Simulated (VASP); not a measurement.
Si3Sb2Te:

```xyz
6
Lattice="5.8229 0.0000 0.0000 -2.9114 5.0427 0.0000 0.0000 0.0000 4.7040" Properties=species:S:1:pos:R:3 pbc="T T T"
Si    2.9114    0.0000    2.3520
Si   -1.4557    2.5214    2.3520
Si    1.4557    2.5214    2.3520
Sb    0.0000    3.3618    0.0000
Sb    2.9114    1.6809    0.0000
Te    0.0000    0.0000    0.0000
```

The cell was generated, and may not be a known phase.

- Program: VASP 6.6.1
- Task: relaxation of cell and atoms
- Functional: PBE
- Potentials or basis: VASP PAW PBE potentials, release 64 (Si, Sb, Te)
- Cutoff: 500 eV
- k mesh: 3 × 3 × 4
- Occupations: gaussian, width 0.2 eV
- Spin: no spin polarisation

At the start: pressure 1.0 GPa; volume 23.02 Å³/atom.

Problem. How do energy, volume and symmetry change on relaxing?

Solution. Over 6 steps the energy falls by 96.1 meV/atom and the volume is 22.99 Å³/atom (-0.1 %); space group P6/mmm (No. 191, to 0.1 Å) before and after.

Step by step:
```
step  energy change (eV)  largest force (eV/Å)  pressure (GPa)  volume (Å³)
   1              0.0000                0.0000            1.04       138.12
   2             -0.3441                0.0000           -1.71       140.89
   3             -0.5075                0.0000           -2.88       144.23
   4             -0.5257                0.0000            2.20       134.18
   5             -0.5730                0.0000           -0.34       138.58
   6             -0.5764                0.0000           -0.16       137.94
```

Final structure:
```
CELL_PARAMETERS angstrom
5.46446 0.00000 0.00000
-2.73223 4.73236 0.00000
0.00000 0.00000 5.33429
ATOMIC_POSITIONS crystal
Si 0.50000 0.00000 0.50000
Si 0.00000 0.50000 0.50000
Si 0.50000 0.50000 0.50000
Sb 0.33333 0.66667 0.00000
Sb 0.66667 0.33333 0.00000
Te 0.00000 0.00000 0.00000
```

Caveat: the k points lie up to 0.44 Å⁻¹ apart in the final cell, too coarse for converged energies and pressures of a metal; the highest band is partly filled, so the run has too few bands.

The PBE cell relaxation behind this (6 atoms in its input) took 1.8 min of wall time on one MPI rank of Intel Xeon 8481C. Launch command: `mpirun -np 1 vasp_std > vasp.out`. The host was shared, so the time is rough.
